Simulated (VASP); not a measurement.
**TiNCl under changes of volume**

One of the cells (17.015 Å³/atom); the others are scaled copies at fixed shape and fractional positions:

```xyz
6
Lattice="3.2796 0.0000 0.0000 0.0000 3.9631 0.0000 0.0000 0.0000 7.8547" Properties=species:S:1:pos:R:3 pbc="T T T"
Ti    1.6398    0.0000    7.0692
Ti    0.0000    1.9815    0.7855
Cl    0.0000    0.0000    5.2626
Cl    1.6398    1.9815    2.5920
N     0.0000    0.0000    0.3927
N     1.6398    1.9815    7.4619
```

- Program: VASP 6.6.1
- Functional: PBEsol
- Potentials or basis: VASP PAW PBE potentials, release 64 (Ti_sv, Cl, N)
- Cutoff: 520 eV
- k mesh: 8 × 7 × 4
- Occupations: fermi-dirac, width 0.05 eV
- Spin: no spin polarisation

```csv
volume (Å³/atom),energy over the lowest point (meV/atom),pressure (GPa),gap on the mesh (eV),largest force (eV/Å)
15.680,17.17,7.2,0.51,0.789
16.014,5.42,4.0,0.53,0.555
16.348,0.00,1.1,0.54,0.507
17.015,5.71,-3.9,0.56,0.762
17.348,15.76,-6.0,0.57,0.875
17.682,?,?,?,?
```

Q: What does the run at 17.682 Å³/atom give?

A: Energy over the lowest point 29.97 meV/atom; pressure -7.9 GPa; gap on the mesh 0.58 eV; largest force 0.979 eV/Å.

Worked out: A Birch-Murnaghan fit of order 3 (a polynomial in V^(-2/3)) to the other rows has its minimum at 16.50 Å³/atom with B0 = V·E''(V) = 129 GPa and B' = 4.1 at fixed shape and positions, which overstates the stiffness. It gives 30.04 meV/atom at 17.682 Å³/atom, against the run's 29.97, and -dE/dV = -7.8 GPa, against -7.9. 

Energies are extrapolated to zero smearing.

Caveats: the PAW data sets were made with another functional, which shifts forces and pressure a little; an odd mesh through Γ misses points on the zone boundary, where band edges often lie.

Cost: 6 timed runs behind this (PBEsol equation of state; inputs of 6 atoms) took 40 to 52 s of wall time each (median 43 s), on 2 MPI ranks of Intel Xeon 6975P-C (Granite Rapids). Launch command: `mpirun -np 2 vasp_std > vasp.out`. The hosts were shared with other jobs.
